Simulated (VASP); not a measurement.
# A VASP study of Sr2CuO3 (PBEsol): structure first, properties next, part 2 of 4

What structure and properties does PBEsol give Sr2CuO3, and how near are they to the measured ones? Left out of this account: 7 further runs (self-consistent run: a volume scan without its fit; self-consistent run: a spoilt try). The start is a cell from a database of measured crystal structures.

VASP 6.6.1; PBEsol, no spin polarisation; plane waves and PAW (Sr_sv, Cu, O).

Still holding for the runs below: This run has no spin polarisation, although Cu can carry a moment. Its electron count is odd, so without a moment it is a metal by construction. Oxides and halides of Cu are often magnetic insulators, and a metal at this level, without U or exact exchange, may be an artefact.

So far. Step 2 (Full relaxation (PBEsol)): It ends with a largest force of 0.006 eV/Å and a pressure of -0.01 GPa. The volume lies -0.9 % from that of the database's start, which holds the thermal and zero-point expansion of its experiment. The relaxed cell has a, b, c = 3.493, 3.916, 12.527 Å (conventional setting).

### 3. Single point with fields (PBEsol)

A single point on the relaxed cell gives a clean self-consistent state, with density, ELF and potential written out.

Input file INCAR:

```
SYSTEM = Sr2CuO3
PREC = Accurate
ENCUT = 520
EDIFF = 1E-06
NELM = 100
ISMEAR = 0
SIGMA = 0.05
LREAL = .FALSE.
ALGO = Normal
GGA = PS
NBANDS = 30
LORBIT = 11
LWAVE = .FALSE.
LCHARG = .TRUE.
ISIF = 2
LELF = .TRUE.
LVHAR = .TRUE.
```

Input file POSCAR:

```
Sr2CuO3
1.0
   -1.7463273661      1.9581086673      6.2635920265
    1.7463273661     -1.9581086673      6.2635920265
    1.7463273661      1.9581086673     -6.2635920265
Sr Cu O
2 1 3
Direct
    0.1467921072      0.6467921072      0.5000000000
    0.8532078928      0.3532078928      0.5000000000
    0.5000000000      0.0000000000      0.5000000000
    0.3454725049      0.8454725049      0.5000000000
    0.6545274951      0.1545274951      0.5000000000
    0.0000000000      0.0000000000      0.0000000000
```

Input file KPOINTS:

```
Automatic mesh
0
Gamma
9 9 9
0 0 0
```

The projector-augmented-wave data sets are Sr_sv, Cu and O (PBE family, release 64).

On the command line:

```
mpirun -np 4 vasp_std
```

What it wrote:

```text
[banner, memory and clock lines left out]
running    4 mpi-ranks, on    1 nodes
 distrk:  each k-point on    4 cores,    1 groups
 distr:  one band on    1 cores,    4 groups

 POSCAR found type information on POSCAR SrCuO
 POSCAR found :  3 types and       6 ions
 [... a notice as in an earlier step ...]

 LDA part: xc-table for (Slater+PW92), standard interpolation
|                                                                             |
|           W    W    AA    RRRRR   N    N  II  N    N   GGGG   !!!           |
|           W    W   A  A   R    R  NN   N  II  NN   N  G    G  !!!           |
|           W    W  A    A  R    R  N N  N  II  N N  N  G       !!!           |
|           W WW W  AAAAAA  RRRRR   N  N N  II  N  N N  G  GGG   !            |
|           WW  WW  A    A  R   R   N   NN  II  N   NN  G    G                |
|           W    W  A    A  R    R  N    N  II  N    N   GGGG   !!!           |
|                                                                             |
|     The number of bands has been changed from the values supplied in        |
|     The orbitals not found in the WAVECAR file will be initialized with     |
|     random numbers, which is usually adequate. For correlated               |
|     calculations, however, you should redo the groundstate calculation.     |
|     I found NBANDS = 30. Now, NBANDS = 32.                                  |
|                                                                             |

 POSCAR, INCAR and KPOINTS ok, starting setup
 FFT: planning ... GRIDC
 FFT: planning ... GRID_SOFT
 FFT: planning ... GRID
 WAVECAR not read
 entering main loop
       N       E                     dE             d eps       ncg     rms          rms(c)
DAV:   1     0.463437405809E+03    0.46344E+03   -0.23040E+04  8008   0.170E+03
DAV:   2     0.755573738545E+01   -0.45588E+03   -0.41950E+03  8976   0.429E+02
DAV:   3    -0.435254690585E+02   -0.51081E+02   -0.49875E+02 12064   0.139E+02
DAV:   4    -0.456345349372E+02   -0.21091E+01   -0.20964E+01 12064   0.252E+01
DAV:   5    -0.457311593643E+02   -0.96624E-01   -0.96584E-01 11872   0.456E+00    0.358E+01
DAV:   6    -0.464276183732E+02   -0.69646E+00   -0.12162E+02 10352   0.163E+02    0.289E+01
DAV:   7    -0.367117068741E+02    0.97159E+01   -0.30690E+01 11488   0.101E+02    0.170E+01
DAV:   8    -0.377155661222E+02   -0.10039E+01   -0.10633E+01 11024   0.923E+01    0.966E+00
DAV:   9    -0.366567740854E+02    0.10588E+01   -0.88496E+00 10656   0.605E+01    0.350E+00
DAV:  10    -0.364967692472E+02    0.16000E+00   -0.97830E-01 12584   0.231E+01    0.663E-01
DAV:  11    -0.365076632691E+02   -0.10894E-01   -0.13279E-01  9576   0.165E+00    0.910E-01
DAV:  12    -0.365085667489E+02   -0.90348E-03   -0.84272E-03 13592   0.405E-01    0.880E-01
DAV:  13    -0.365086939520E+02   -0.12720E-03   -0.83886E-05 11856   0.585E-02    0.866E-01
DAV:  14    -0.365111920875E+02   -0.24981E-02   -0.13200E-02 13144   0.111E+00    0.270E+00
DAV:  15    -0.365105093747E+02    0.68271E-03   -0.14484E-03 11160   0.285E-01    0.252E+00
DAV:  16    -0.365081804286E+02    0.23289E-02   -0.26198E-03 12272   0.425E-01    0.173E+00
DAV:  17    -0.365057798138E+02    0.24006E-02   -0.21252E-02 13032   0.353E+00    0.662E-01
DAV:  18    -0.365078099022E+02   -0.20301E-02   -0.62404E-03 12008   0.542E-01    0.145E+00
DAV:  19    -0.365067038315E+02    0.11061E-02   -0.64548E-04 11480   0.217E-01    0.122E+00
DAV:  20    -0.365060851632E+02    0.61867E-03   -0.63383E-04 11768   0.225E-01    0.119E+00
DAV:  21    -0.365049871055E+02    0.10981E-02   -0.28975E-03 12952   0.525E-01    0.496E-01
DAV:  22    -0.365049430531E+02    0.44052E-04   -0.42621E-04 12408   0.138E-01    0.239E-01
DAV:  23    -0.365049256587E+02    0.17394E-04   -0.34133E-05 13336   0.389E-02    0.164E-01
DAV:  24    -0.365049142477E+02    0.11411E-04   -0.25674E-05 11560   0.539E-02    0.896E-02
DAV:  25    -0.365049115599E+02    0.26879E-05   -0.40148E-06  9952   0.442E-02    0.524E-02
DAV:  26    -0.365049133283E+02   -0.17684E-05   -0.11165E-05 13576   0.282E-02    0.105E-02
DAV:  27    -0.365049122411E+02    0.10872E-05   -0.10963E-06  5472   0.129E-02    0.109E-02
DAV:  28    -0.365049116730E+02    0.56811E-06   -0.21266E-06  6704   0.128E-02
   1 F= -.36504912E+02 E0= -.36503112E+02  d E =-.360028E-02
```

Wall time 14 min (4 MPI ranks of AMD EPYC 7R43, shared host); peak memory 1.2 GiB; 56 min of CPU time.

OUTCAR, selected parts (step 3):

```text
  LATTYP: Found a body centered orthorhombic cell.
 ALAT       =     3.4926547322
 B/A-ratio  =     1.1212723945
 C/A-ratio  =     3.5867227120

The static configuration has the point symmetry D_2h.

 Found    125 irreducible k-points:

   k-points           NKPTS =    125   k-points in BZ     NKDIM =    125   number of bands    NBANDS=     32

   ENCUT  =  520.0 eV  38.22 Ry    6.18 a.u.  12.63 12.63 12.63*2*pi/ulx,y,z

   NELECT =      49.0000    total number of electrons

 E-fermi :   3.7315

 k-point     1 :       0.0000    0.0000    0.0000
  band No.  band energies     occupation
    ...
     21       1.9371      2.00000
     22       2.1346      2.00000
     23       2.2907      2.00000
     24       2.3021      2.00000
     25       2.4932      2.00000
     26       5.4255      0.00000
     27       6.9138      0.00000
     28       7.5921      0.00000
     29       9.3747      0.00000
     30       9.4042      0.00000
    ...

 k-point     2 :       0.1111    0.0000   -0.0000
  band No.  band energies     occupation
    ...
     21       1.7982      2.00000
     22       1.8848      2.00000
     23       2.2338      2.00000
     24       2.4574      2.00000
     25       2.8407      2.00000
     26       5.6509      0.00000
     27       7.0747      0.00000
     28       7.8581      0.00000
     29       9.3227      0.00000
     30       9.5545      0.00000
    ...

  Total        0.0166723     -0.0139940     -0.0306501      0.0000000      0.0000000      0.0000000
  in kB        0.3117890     -0.2617018     -0.5731876      0.0000000      0.0000000      0.0000000
  external PRESSURE =      -0.1743668 kB  Pullay stress =       0.0000000 kB

  energy-cutoff  :      520.00
  volume of cell :       85.67
      direct lattice vectors                 reciprocal lattice vectors
    -1.746327366  1.958108667  6.263592026     0.000000000  0.255348443  0.079826400
     1.746327366 -1.958108667  6.263592026     0.286315160  0.000000000  0.079826400
     1.746327366  1.958108667 -6.263592026     0.286315160  0.255348443  0.000000000

 POSITION                                       TOTAL-FORCE (eV/Angst)
 -----------------------------------------------------------------------------------
      1.74633      0.00000      1.83889        -0.000000     -0.000000      0.005991
      0.00000      1.95811      4.42470         0.000000      0.000000     -0.005991
      0.00000      1.95811      0.00000         0.000000     -0.000000     -0.000000
      1.74633      0.00000      4.32780        -0.000000      0.000000     -0.004591
      0.00000      1.95811      1.93579         0.000000      0.000000      0.004591
      0.00000      0.00000      0.00000         0.000000     -0.000000     -0.000000
 -----------------------------------------------------------------------------------
    total drift:                                0.000000      0.000000     -0.000000

  FREE ENERGIE OF THE ION-ELECTRON SYSTEM (eV)
  ---------------------------------------------------
  free  energy   TOTEN  =       -36.5049116730 eV

  energy  without entropy=      -36.5013113881  energy(sigma->0) =      -36.50311153

 total charge
# of ion       s       p       d       tot
------------------------------------------
    1        2.011   5.779   0.265   8.055
    2        2.011   5.779   0.265   8.055
    3        0.425   0.438   9.116   9.978
    4        1.550   3.400   0.000   4.950
    5        1.550   3.400   0.000   4.950
    6        1.560   3.414   0.000   4.974
--------------------------------------------------
tot          9.108  22.209   9.646  40.963

[... 2 parts as in an earlier step ...]

[... 7 further parts left out ...]
```

This step gave:

```yaml
scf_cycles: 28
bands: 32
free_energy_toten: -36.50 eV
pressure: -0.01744 GPa
```

Valence electrons inside each PAW sphere by angular momentum. Sphere charges, by row:

```
atom  s (e)  p (e)  d (e)  tot (e)
 Sr1  2.011  5.779  0.265    8.055
 Sr2  2.011  5.779  0.265    8.055
 Cu3  0.425  0.438  9.116    9.978
  O4   1.55    3.4      0     4.95
  O5   1.55    3.4      0     4.95
  O6   1.56  3.414      0    4.974
```

Valence density in the ac plane of the conventional cell at fractional y = 0.500, with atoms of Sr and Cu and O within 0.2 Å of it. It is the smooth field of the valence electrons, not physical close to the nuclei.

Values in e/Å³, 24 rows by 14 columns, each cell a mean:
```
 9  7  2  1  0  0  0  0  0  0  0  1  4  8
 1  1  0  0  0  0  0  0  0  0  0  0  1  1
 3  2  1  0  0  0  0  0  0  0  0  1  1  2
 7  5  2  1  0  0  0  0  0  0  0  1  3  6
 3  2  1  0  0  0  0  0  0  0  0  1  2  3
 0  0  0  0  0  0  0  0  0  0  0  0  0  0
 1  1  0  0  0  0  0  0  0  0  0  0  1  1
 3  2  2  1  0  0  0  0  0  0  0  1  2  3
 3  3  2  1  0  0  0  0  0  0  1  2  3  3
 2  2  1  1  0  0  0  0  0  0  0  1  1  2
 0  0  0  0  0  1  1  2  1  1  0  0  0  0
 0  0  0  0  1  3  6  7  5  2  1  0  0  0
 0  0  0  0  1  2  4  5  4  2  1  0  0  0
 1  1  0  0  0  0  1  1  1  0  0  0  1  1
 3  2  2  1  0  0  0  0  0  0  0  1  2  3
 3  3  2  1  0  0  0  0  0  0  1  2  3  3
 2  2  1  1  0  0  0  0  0  0  0  1  2  2
 0  0  0  0  0  0  0  0  0  0  0  0  0  0
 1  1  0  0  0  0  0  0  0  0  0  0  0  1
 5  4  2  1  0  0  0  0  0  0  0  1  2  4
 6  5  2  1  0  0  0  0  0  0  0  1  3  5
 1  1  1  0  0  0  0  0  0  0  0  0  1  1
 2  1  1  0  0  0  0  0  0  0  0  0  1  2
13  9  3  1  0  0  0  0  0  0  0  1  6 11
```
Columns run along a (3.5 Å), rows up along c (12.5 Å), edges of the conventional cell, whose origin can differ from the input's. Atoms in or near the plane, at fractional coordinates: Sr at (0.00, 0.65), Sr at (0.00, 0.35), Cu at (0.00, 0.00), O at (0.00, 0.85), O at (0.00, 0.15), O at (0.50, 0.50).

ELF in the ac plane of the conventional cell at fractional y = 0.500, with atoms of Sr and Cu and O within 0.2 Å of it. It is the smooth field of the valence electrons, not physical close to the nuclei.

Ten even steps from '_' (0.01) to '@' (0.83), each cell a mean:
```
____..::::::......::::::____
----::::::..____....::::----
%%%%%%**==::____..--++##%%%%
++%%@@@@**--____..==##@@@@##
%%@@@@%%++::____..--**%%@@%%
====--::..________..::----==
****++--..__________::==++**
%%@@@@%%++..______::##@@@@%%
**%%@@@@**..______::##@@@@##
@@@@%%++::..----::..--**%%@@
==--::::++##@@@@@@##==::::==
____--**@@@@%%**%%@@%%++..__
____::++%%@@@@%%@@@@##==..__
##**==::--++##%%##==::--++**
%%@@@@##--..........++%%@@%%
**%%@@@@**..______--%%@@@@##
%%@@@@##==________..++%%@@@@
====--::____________..::--==
****++==--..______..--++++**
##@@@@%%**::____..==##@@@@%%
**%%@@%%**::____..==##@@@@##
####**++--..______::==++**##
....::::::....__....::::....
____..::::::......::::::____
```
Columns run along a (3.5 Å), rows up along c (12.5 Å), edges of the conventional cell, whose origin can differ from the input's. Atoms in or near the plane, at fractional coordinates: Sr at (0.00, 0.65), Sr at (0.00, 0.35), Cu at (0.00, 0.00), O at (0.00, 0.85), O at (0.00, 0.15), O at (0.50, 0.50).

Electrostatic potential energy in the ac plane of the conventional cell at fractional y = 0.500, with atoms of Sr and Cu and O within 0.2 Å of it. With pseudopotentials it is smooth inside the atoms' cores, unlike the true potential.

Ten even steps from '0' (-50 eV) to '9' (3 eV), each cell a mean:
```
01469999998531
67899999999976
45899999999975
00599999999820
35899999999974
99999999999999
77889999998877
55678899987665
44567899987654
66678999998766
88899977899988
99998300059999
99999511279999
77889999999887
55678999987765
44567899987654
56678999988766
88899999999888
89999999999999
12799999999951
00599999999830
67999999999987
45789999999864
00368999998520
```
Columns run along a (3.5 Å; values clipped at the 3rd and 97th percentile), rows up along c (12.5 Å), edges of the conventional cell, whose origin can differ from the input's. Atoms in or near the plane, at fractional coordinates: Sr at (0.00, 0.65), Sr at (0.00, 0.35), Cu at (0.00, 0.00), O at (0.00, 0.85), O at (0.00, 0.15), O at (0.50, 0.50).

In this run the pressure is -0.02 GPa, small enough to go on.

(Continued in part 3 of 4.)

[Lines on the potential files, build, host, timing and source positions are cut from VASP's logs without a mark.]

[Logs are printed without paths, hosts, clocks, repeated set-up lines and the standing remarks that a program may print on its own settings, such as how far it seeks lower states.]

[Hosts, paths, dates, database ids (printed as entryN), source tags and the programs' standing remarks are cut or masked in the printed files.]

[A measured line is paired with the nearest computed mode of its activity, which favours agreement.]

[In band tables of VASP the shares of atoms and orbitals are scaled to a sum of 1 inside the atoms' spheres.]
